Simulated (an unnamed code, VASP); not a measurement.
**BiTeBr in two plane-wave programs**

One calculation is typed for both programs; each brings its own data sets and cutoff. How far apart do they land?

Main program and level: unnamed code; plane waves, with VASP 6.6.1 beside it; single point at PBEsol.

### Step 1. The starting structure

The structure is trigonal, space group P3m1 (No. 156). The conventional cell has a = 4.310 Å, b = 4.310 Å, c = 6.808 Å, α = 90.00°, β = 90.00°, γ = 120.00°. Nearest to Bi lie 3 Te at 3.03 Å and 3 Br at 3.11 Å. Nearest to Te lie 3 Bi at 3.03 Å. Br has 3 Bi at 3.11 Å nearest. Farther neighbours and most contacts between anions are not listed.

Structure file:

```xyz
3
Lattice="4.3096 0.0000 0.0000 -2.1548 3.7322 0.0000 0.0000 0.0000 6.8078" Properties=species:S:1:pos:R:3 pbc="T T T"
Bi    0.0000    0.0000    0.0419
Te    0.0000    2.4882    1.7764
Br    2.1548    1.2441    4.9896
```

### Step 2. VASP: single point, PBEsol

With cell and atoms fixed, the geometry can't cause a difference; cores, projectors, grids and the points listed under the comparison can.

Lines of VASP's logs that name or quote its potential files are left out.

Input file INCAR:

```
SYSTEM = BiTeBr
PREC = Accurate
ENCUT = 400
EDIFF = 1E-05
NELM = 100
ISMEAR = 0
SIGMA = 0.05
LREAL = .FALSE.
ALGO = Normal
GGA = PS
NBANDS = 20
LORBIT = 11
LWAVE = .FALSE.
LCHARG = .FALSE.
KPAR = 2
```

Input file POSCAR:

```
BiTeBr
1.0
    4.3096251506      0.0000000000      0.0000000000
   -2.1548125753      3.7322448612      0.0000000000
    0.0000000000      0.0000000000      6.8077732200
Bi Te Br
1 1 1
Direct
    0.0000000000      0.0000000000      0.0061479500
    0.3333333333      0.6666666667      0.2609319900
    0.6666666667      0.3333333333      0.7329200600
```

Input file KPOINTS:

```
Automatic mesh
0
Gamma
6 6 4
0 0 0
```

PAW data sets: Bi_d, Te and Br (PBE family, release 64).

Launch:

```
$ mpirun -np 2 vasp_std
```

Numbers of over 12 decimals in the logs are rounded to 6 here.

Log:

```text
[banner, memory and clock lines left out]
running    2 mpi-ranks, on    1 nodes
 distrk:  each k-point on    1 cores,    2 groups
 distr:  one band on    1 cores,    1 groups

 POSCAR found type information on POSCAR BiTeBr
 POSCAR found :  3 types and       3 ions
|                                                                             |
|               ----> ADVICE to this user running VASP <----                  |
|                                                                             |
|     You enforced a specific xc type in the INCAR file but a different       |
|     [... a line on the potential file left out ...]
|     I HOPE YOU KNOW WHAT YOU ARE DOING!                                     |
|                                                                             |

 LDA part: xc-table for (Slater+PW92), standard interpolation
 POSCAR, INCAR and KPOINTS ok, starting setup
 FFT: planning ... GRIDC
 FFT: planning ... GRID_SOFT
 FFT: planning ... GRID
 WAVECAR not read
 entering main loop
       N       E                     dE             d eps       ncg     rms          rms(c)
DAV:   1     0.207899237926E+03    0.20790E+03   -0.11031E+04   968   0.106E+03
DAV:   2     0.703822521513E+01   -0.20086E+03   -0.19417E+03  1128   0.289E+02
DAV:   3    -0.108545633896E+02   -0.17893E+02   -0.17739E+02  1164   0.987E+01
DAV:   4    -0.113505231362E+02   -0.49596E+00   -0.49547E+00  1140   0.198E+01
DAV:   5    -0.113694107311E+02   -0.18888E-01   -0.18887E-01  1376   0.356E+00    0.512E+00
DAV:   6    -0.110737809605E+02    0.29563E+00   -0.89344E-01  1124   0.548E+00    0.352E+00
DAV:   7    -0.110693427112E+02    0.44382E-02   -0.23033E-01  1160   0.223E+00    0.126E+00
DAV:   8    -0.110681951555E+02    0.11476E-02   -0.17648E-02  1100   0.906E-01    0.486E-01
DAV:   9    -0.110684646986E+02   -0.26954E-03   -0.30681E-03  1136   0.389E-01    0.106E-01
DAV:  10    -0.110684637231E+02    0.97552E-06   -0.23878E-04  1360   0.890E-02    0.666E-02
DAV:  11    -0.110684970099E+02   -0.33287E-04   -0.79621E-05  1100   0.458E-02    0.204E-02
DAV:  12    -0.110684973383E+02   -0.32845E-06   -0.35900E-06   708   0.144E-02
   1 F= -.11068497E+02 E0= -.11068497E+02  d E =-.169930E-13
```

OUTCAR, selected parts (step 2):

```text
ion  position               nearest neighbor table
   1  0.000  0.000  0.006-   2 3.03   2 3.03   2 3.03   3 3.11   3 3.11   3 3.11
   2  0.333  0.667  0.261-   1 3.03   1 3.03   1 3.03
   3  0.667  0.333  0.733-   1 3.11   1 3.11   1 3.11

  LATTYP: Found a hexagonal cell.
 ALAT       =     4.3096251506
 C/A-ratio  =     1.5796671363

 Subroutine GETGRP returns: Found  6 space group operations
 (whereof  6 operations were pure point group operations)

The static configuration has the point symmetry C_3v.

 Found     24 irreducible k-points:

   k-points           NKPTS =     24   k-points in BZ     NKDIM =     24   number of bands    NBANDS=     20

   dimension x,y,z NGX =    28 NGY =   28 NGZ =   48
   dimension x,y,z NGXF=    56 NGYF=   56 NGZF=   96

   ENCUT  =  400.0 eV  29.40 Ry    5.42 a.u.   7.03  7.03 11.10*2*pi/ulx,y,z

   NELECT =      28.0000    total number of electrons

 k-points in reciprocal lattice and weights: Automatic mesh
   0.00000000  0.00000000  0.00000000       0.007
   0.16666667 -0.00000000  0.00000000       0.042
   0.33333333 -0.00000000  0.00000000       0.042
   0.50000000  0.00000000  0.00000000       0.021
   0.16666667  0.16666667  0.00000000       0.042
   0.33333333  0.16666667  0.00000000       0.083
   0.33333333  0.33333333  0.00000000       0.014
   0.00000000  0.00000000  0.25000000       0.014
   0.16666667 -0.00000000  0.25000000       0.042
[...]
0.33333333  0.16666667  0.50000000       0.083
   0.33333333  0.33333333  0.50000000       0.014

 average (electrostatic) potential at core
       1-107.4494       2 -90.3912       3 -61.9315

 E-fermi :   3.1543

 k-point     1 :       0.0000    0.0000    0.0000
  band No.  band energies     occupation
    ...
     10       1.1943      2.00000
     11       1.1943      2.00000
     12       2.2230      2.00000
     13       2.3990      2.00000
     14       2.3990      2.00000
     15       4.5092      0.00000
     16       5.3635      0.00000
     17       5.3635      0.00000
     18       9.1514      0.00000
     19      10.1337      0.00000
    ...

 k-point     2 :       0.1667   -0.0000    0.0000
  band No.  band energies     occupation
    ...
     10       0.7830      2.00000
     11       0.9102      2.00000
     12       2.1018      2.00000
     13       2.2960      2.00000
     14       2.6767      2.00000
     15       4.7702      0.00000
     16       5.5892      0.00000
     17       5.6504      0.00000
     18       9.0076      0.00000
     19       9.9904      0.00000
    ...

 k-point     3 :       0.3333   -0.0000    0.0000
  band No.  band energies     occupation
    ...
     10       0.0650      2.00000
     11       0.4483      2.00000
     12       1.5428      2.00000
     13       2.1138      2.00000
     14       2.4603      2.00000
     15       4.8676      0.00000
     16       5.9504      0.00000
     17       6.5254      0.00000
     18       8.1174      0.00000
     19      10.4467      0.00000
    ...

  Total       -0.7612366     -0.7612366     -0.6965199     -0.0000000     -0.0000000      0.0000000
  in kB      -11.1382133    -11.1382133    -10.1912958     -0.0000000     -0.0000000      0.0000000
  external PRESSURE =     -10.8225741 kB  Pullay stress =       0.0000000 kB

  energy-cutoff  :      400.00
  volume of cell :      109.50
      direct lattice vectors                 reciprocal lattice vectors
     4.309625151  0.000000000  0.000000000     0.232038742  0.133967630  0.000000000
    -2.154812575  3.732244861  0.000000000     0.000000000  0.267935261  0.000000000
     0.000000000  0.000000000  6.807773220     0.000000000  0.000000000  0.146890910

 POSITION                                       TOTAL-FORCE (eV/Angst)
 -----------------------------------------------------------------------------------
      0.00000      0.00000      0.04185         0.000000      0.000000     -0.041842
     -0.00000      2.48816      1.77637        -0.000000     -0.000000     -0.059708
      2.15481      1.24408      4.98955        -0.000000     -0.000000      0.101550
 -----------------------------------------------------------------------------------
    total drift:                                0.000000     -0.000000      0.001601

  FREE ENERGIE OF THE ION-ELECTRON SYSTEM (eV)
  ---------------------------------------------------
  free  energy   TOTEN  =       -11.0684973383 eV

  energy  without entropy=      -11.0684973383  energy(sigma->0) =      -11.06849734

 total charge
# of ion       s       p       d       tot
------------------------------------------
    1        1.612   1.065   9.951  12.628
    2        1.400   1.922   0.021   3.343
    3        1.613   3.181   0.011   4.805
--------------------------------------------------
tot          4.625   6.168   9.983  20.776

[... 3 further parts left out ...]
```

The run ends at a pressure of -1.08 GPa, with forces up to 0.10 eV/Å.

### Step 3. The unnamed code: single point, PBEsol

The unnamed code runs on its default PAW (the set named soft_2) files.

The same cell, functional, mesh and smearing now go to the unnamed code, which takes its cutoff from its data sets.

Input file input.yaml:

```yaml
crystal:
  lattice:
    - [4.3096251506, 0.0, 0.0]
    - [-2.1548125753, 3.7322448612, 0.0]
    - [0.0, 0.0, 6.80777322]
  atoms:
    - { symbol: Bi, position: [0.0, 0.0, 0.00614795] }
    - { symbol: Te, position: [0.3333333333, 0.6666666667, 0.26093199] }
    - { symbol: Br, position: [0.6666666667, 0.3333333333, 0.73292006] }
hamiltonian:
  xc: pbesol
  pseudopotentials: { kind: paw }
kpoints:
  mp_grid: { grid: [6, 6, 4] }
scf:
  occupations: { method: gaussian, width: 0.05 }
  n_extra_bands: 4
output:
  forces: true
  stress: true
  eigenvalues: true
```

Launch:

```
$ dft run input.yaml --threads 2 --pin off --max-ram 4608MiB --backend cpu --events-out ev --progress --plain --runs-dir out
```

Log:

```text
scf.n_extra_bands = 4 over 19 filled bands (N_el = 38.0): the run solves 23 bands
Engine: dft, aarch64-unknown-linux-gnu
Pseudopotentials: kind: paw
Pseudopotential: Bi, paw, valence charge 15, recommended cutoff 420 eV (normal), Bi.paw
Pseudopotential: Te, paw, valence charge 16, recommended cutoff 420 eV (normal), Te.paw
Pseudopotential: Br, paw, valence charge 7, recommended cutoff 420 eV (normal), Br.paw
Functional definition: PBEsol
  exchange = pbesol_x
  correlation = pbesol_c
Crystal: 3 atoms, lattice volume = 109.500 Å³
Basis set: ecut = 420 eV, 2153 PW (Γ), exchange–correlation on 60×60×96 points (8 copies of the dense FFT grid, shifted against one another)
Bands: 23, of which v1, the nominal top of the filled ones, is band 19 counted from 1 (18 counted from 0)
Symmetry: 6 space group operations
Space group: P3m1 (ITA 156), of the structure as read, at distance tolerance 4.8e-5 Å
k-points: 24 of 144 (time reversal used)
Non-local potential: Bi, projectors of the file, l = 0: 2, l = 1: 2, l = 2: 2, l = 3: 2
Non-local potential: Te, projectors of the file, l = 0: 2, l = 1: 2, l = 2: 2, l = 3: 2
Non-local potential: Br, projectors of the file, l = 0: 2, l = 1: 2, l = 2: 2
PAW form: soft (Blöchl's): semilocal exchange-correlation on the pseudo side does not see the compensation charge
PAW frozen core: Bi, regenerated for the run's functional, and the local potential with it (the file was generated under x = pbe(κ = 0.804, μ = 0.219515), c = pbe(β = 0.066725))
PAW frozen core: Te, regenerated for the run's functional, and the local potential with it (the file was generated under x = pbe(κ = 0.804, μ = 0.219515), c = pbe(β = 0.066725))
PAW frozen core: Br, regenerated for the run's functional, and the local potential with it (the file was generated under x = pbe(κ = 0.804, μ = 0.219515), c = pbe(β = 0.066725))
PAW one-centre angular grid: Bi, 590 points (default); XC on 64 Gauss nodes
PAW one-centre angular grid: Te, 590 points (default); XC on 64 Gauss nodes
PAW one-centre angular grid: Br, 110 points (default); XC on 64 Gauss nodes
Initial density: superposition of atomic densities (neutral atoms: chi_scale 0, normalization atom), corrected by the library's trained network
Initial wavefunctions: pseudopotential atomic-orbital guess
Functional: x = pbesol(κ = 0.804, μ = 0.123457), c = pbesol(β = 0.046)
SCF iter   1: F=—  HF=-21881.385744 eV  |F-HF|=—  |Δ(HF+E_count)|=         —  Δρ=1.91e-3  dr2=8.07e-3  ethr=1.77e-3  ⟨swp⟩=7.2  Hψ=2851  notcnv=0
preconditioner: auto → Resta (q_TF=auto, 2.287 Å⁻¹)  ε∞=4.0  [insulator: Δε(μ)=1.197 eV  Ē_g=8.743 eV  σ=0.050 eV  W_gap=1.00  n_scr=22 (ndim 8)  ℏωp=15.1 eV  f_vac=0.073  D(μ)=0.00/eV (n_scr^D=0)  ε∞_Penn≈4.0]
SCF iter   2: F=—  HF=-21881.382374 eV  |F-HF|=—  |Δ(HF+E_count)|=   3.37e-3  Δρ=9.65e-4  dr2=9.26e-4  ethr=2.12e-5  ⟨swp⟩=2.4  Hψ=1085  notcnv=0
SCF iter   3: F=—  HF=-21881.382507 eV  |F-HF|=—  |Δ(HF+E_count)|=   1.33e-4  Δρ=3.89e-4  dr2=1.69e-4  ethr=2.44e-6  ⟨swp⟩=2.6  Hψ=1030  notcnv=0
SCF iter   4: F=—  HF=-21881.382608 eV  |F-HF|=—  |Δ(HF+E_count)|=   1.01e-4  Δρ=1.09e-4  dr2=1.93e-5  ethr=4.44e-7  ⟨swp⟩=2.0  Hψ=686  notcnv=0
SCF iter   5: F=—  HF=-21881.382643 eV  |F-HF|=—  |Δ(HF+E_count)|=   3.54e-5  Δρ=2.14e-5  dr2=8.21e-7  ethr=5.09e-8  ⟨swp⟩=2.0  Hψ=738  notcnv=0
SCF iter   6: F=—  HF=-21881.382645 eV  |F-HF|=—  |Δ(HF+E_count)|=   1.53e-6  Δρ=8.78e-6  dr2=1.56e-7  ethr=2.63e-10  ⟨swp⟩=8.2  Hψ=3132  notcnv=0
SCF iter   7: F=-21881.382645 eV  HF=-21881.382645 eV  |F-HF|=2.87e-8  |Δ(HF+E_count)|=   2.04e-7  Δρ=2.54e-6  dr2=1.57e-8  ethr=2.63e-10  ⟨swp⟩=6.0  Hψ=2391  notcnv=0
SCF 1 converged in 7 iterations: F = -21881.382645 eV  dr2 = 1.57e-8
  greatest PAW one-centre occupation: 0.998 electrons in one spin orbital (limit 2), on the Te atom at site 1 (counted from 0), in its partial waves of l = 2
SCF converged after 7 iterations
Free energy (F): -21881.382645 eV
Harris-Foulkes:  -21881.382645 eV  (|F-HF|=2.87e-8)
Internal energy: -21881.382645 eV  (E = F + TS)
E sigma→0 (E₀):  -21881.382645 eV
Fermi energy:    6.067852 eV
--- Per-component energies (eV) ---
  E_band       = -466.440621
  E_kinetic    = 614.008393
  E_local      = -3803.280565  (includes V_loc(G=0)·N_el)
  E_nonlocal   = 326.182005
  E_hartree    = 1713.359806
  E_xc         = -534.605904
  E_vxc        = -351.199880  (∫ρ·V_xc dr)
  E_paw        = -17296.614076  (= ΣΔE_a)
  E_vpaw       = -678.873550  (= ΣTr[D̂ρ^β])
  E_aug_tail   = -0.000651  (compensation charges beyond the density's cutoff)
  E_ewald      = -2900.988489
  E_core_change = 0.556838  (= ΣΔE_core)
  E_smearing   = -0.000000  (= −TS)
  E_closure    = 0.000000  (closes the sum)
  Σ components = -21881.382645   (vs F -21881.382645, Δ=0.00e0)
--- Forces (eV/Å), atoms counted from 1 ---
  atom   1  Bi     0.00000000    -0.00000000    -0.02363772
  atom   2  Te    -0.00000000    -0.00000000    -0.08077749
  atom   3  Br     0.00000000     0.00000000     0.10444607
  max |Σ_I F_I| component: 3.09e-5 eV/Å
--- Stress (GPa, compression-positive) ---
       -1.095297       0.000000       0.000000
        0.000000      -1.095297      -0.000000
        0.000000      -0.000000      -1.019478
  P = ⅓ Tr σ = -1.0700 GPa (-10.700 kbar)
--- Band table (eV; the first three rows and the last of 24) ---
  k-point 0: bands = [... 15 lower, 3.7378, 4.7591, 4.9467, 4.9467, 7.0693, 7.9112, 7.9112, 11.6961]
  k-point 1: bands = [... 15 lower, 3.7277, 4.9895, 4.9895, 5.1264, 6.8933, 7.8215, 7.8215, 11.8349]
  k-point 2: bands = [... 15 lower, 3.7179, 5.0334, 5.0334, 5.4601, 6.6756, 7.7327, 7.7327, 11.7009]
  k-point 23: bands = [... 15 lower, 2.0861, 4.2849, 4.6877, 5.0261, 7.7470, 8.6174, 9.0106, 12.6002]
```

Elapsed: 5.7 s, on 2 threads of Arm Neoverse N1, shared host; peak memory 0.36 GiB.

The run ends at a pressure of -1.07 GPa, with forces up to 0.10 eV/Å.

### Step 4. Differences

Known differences besides the PAW data sets themselves: the data sets hold 38 valence electrons in the unnamed code (default PAW (the set named soft_2) files) and 28 in VASP; the cutoff is 420 eV in the unnamed code and 400 eV in VASP; the unnamed code makes its cores anew for this functional, VASP keeps those of its PBE data sets; VASP leaves aspherical gradient terms in its spheres out (LASPH is not set), the unnamed code keeps them. Total energies have different zeros and are not compared.

Compared:

| quantity | unnamed code | VASP | difference |
| --- | --- | --- | --- |
| pressure (GPa) | -1.07 | -1.08 | +0.01 |
| gap on the k mesh (eV) | 1.215 | 1.209 | +0.006 |

Forces (eV/Å; atoms numbered as in POSCAR):

| atom | unnamed code x, y, z | VASP x, y, z |
| --- | --- | --- |
| Bi1 | 0.000, 0.000, -0.024 | 0.000, 0.000, -0.042 |
| Te2 | 0.000, 0.000, -0.081 | 0.000, 0.000, -0.060 |
| Br3 | 0.000, 0.000, 0.104 | 0.000, 0.000, 0.102 |

The forces differ by 9.3 meV/Å r.m.s., which is 22.4 % of the r.m.s. force of 0.04 eV/Å (both taken over all components). The unnamed code's pressure holds a Pulay correction of 0.02 GPa; VASP's holds none.

### Step 5. Results

```json
{"r.m.s. force difference (single point, PBEsol)": "9.3 meV/Å"}
```

In words: The r.m.s. force difference is 9.3 meV/Å (single point, PBEsol), within the 12 meV/Å picked in this series as the mark of a large difference. Differences of this kind measure data sets and numerical settings, not the functional's error against experiment.

[Lines on the potential files, build, host, timing and source positions are cut from VASP's logs without a mark.]

[Logs are printed without paths, hosts, clocks, repeated set-up lines and the standing remarks that a program may print on its own settings, such as how far it seeks lower states.]

[Hosts, paths, dates, database ids (printed as entryN), source tags and the programs' standing remarks are cut or masked in the printed files.]
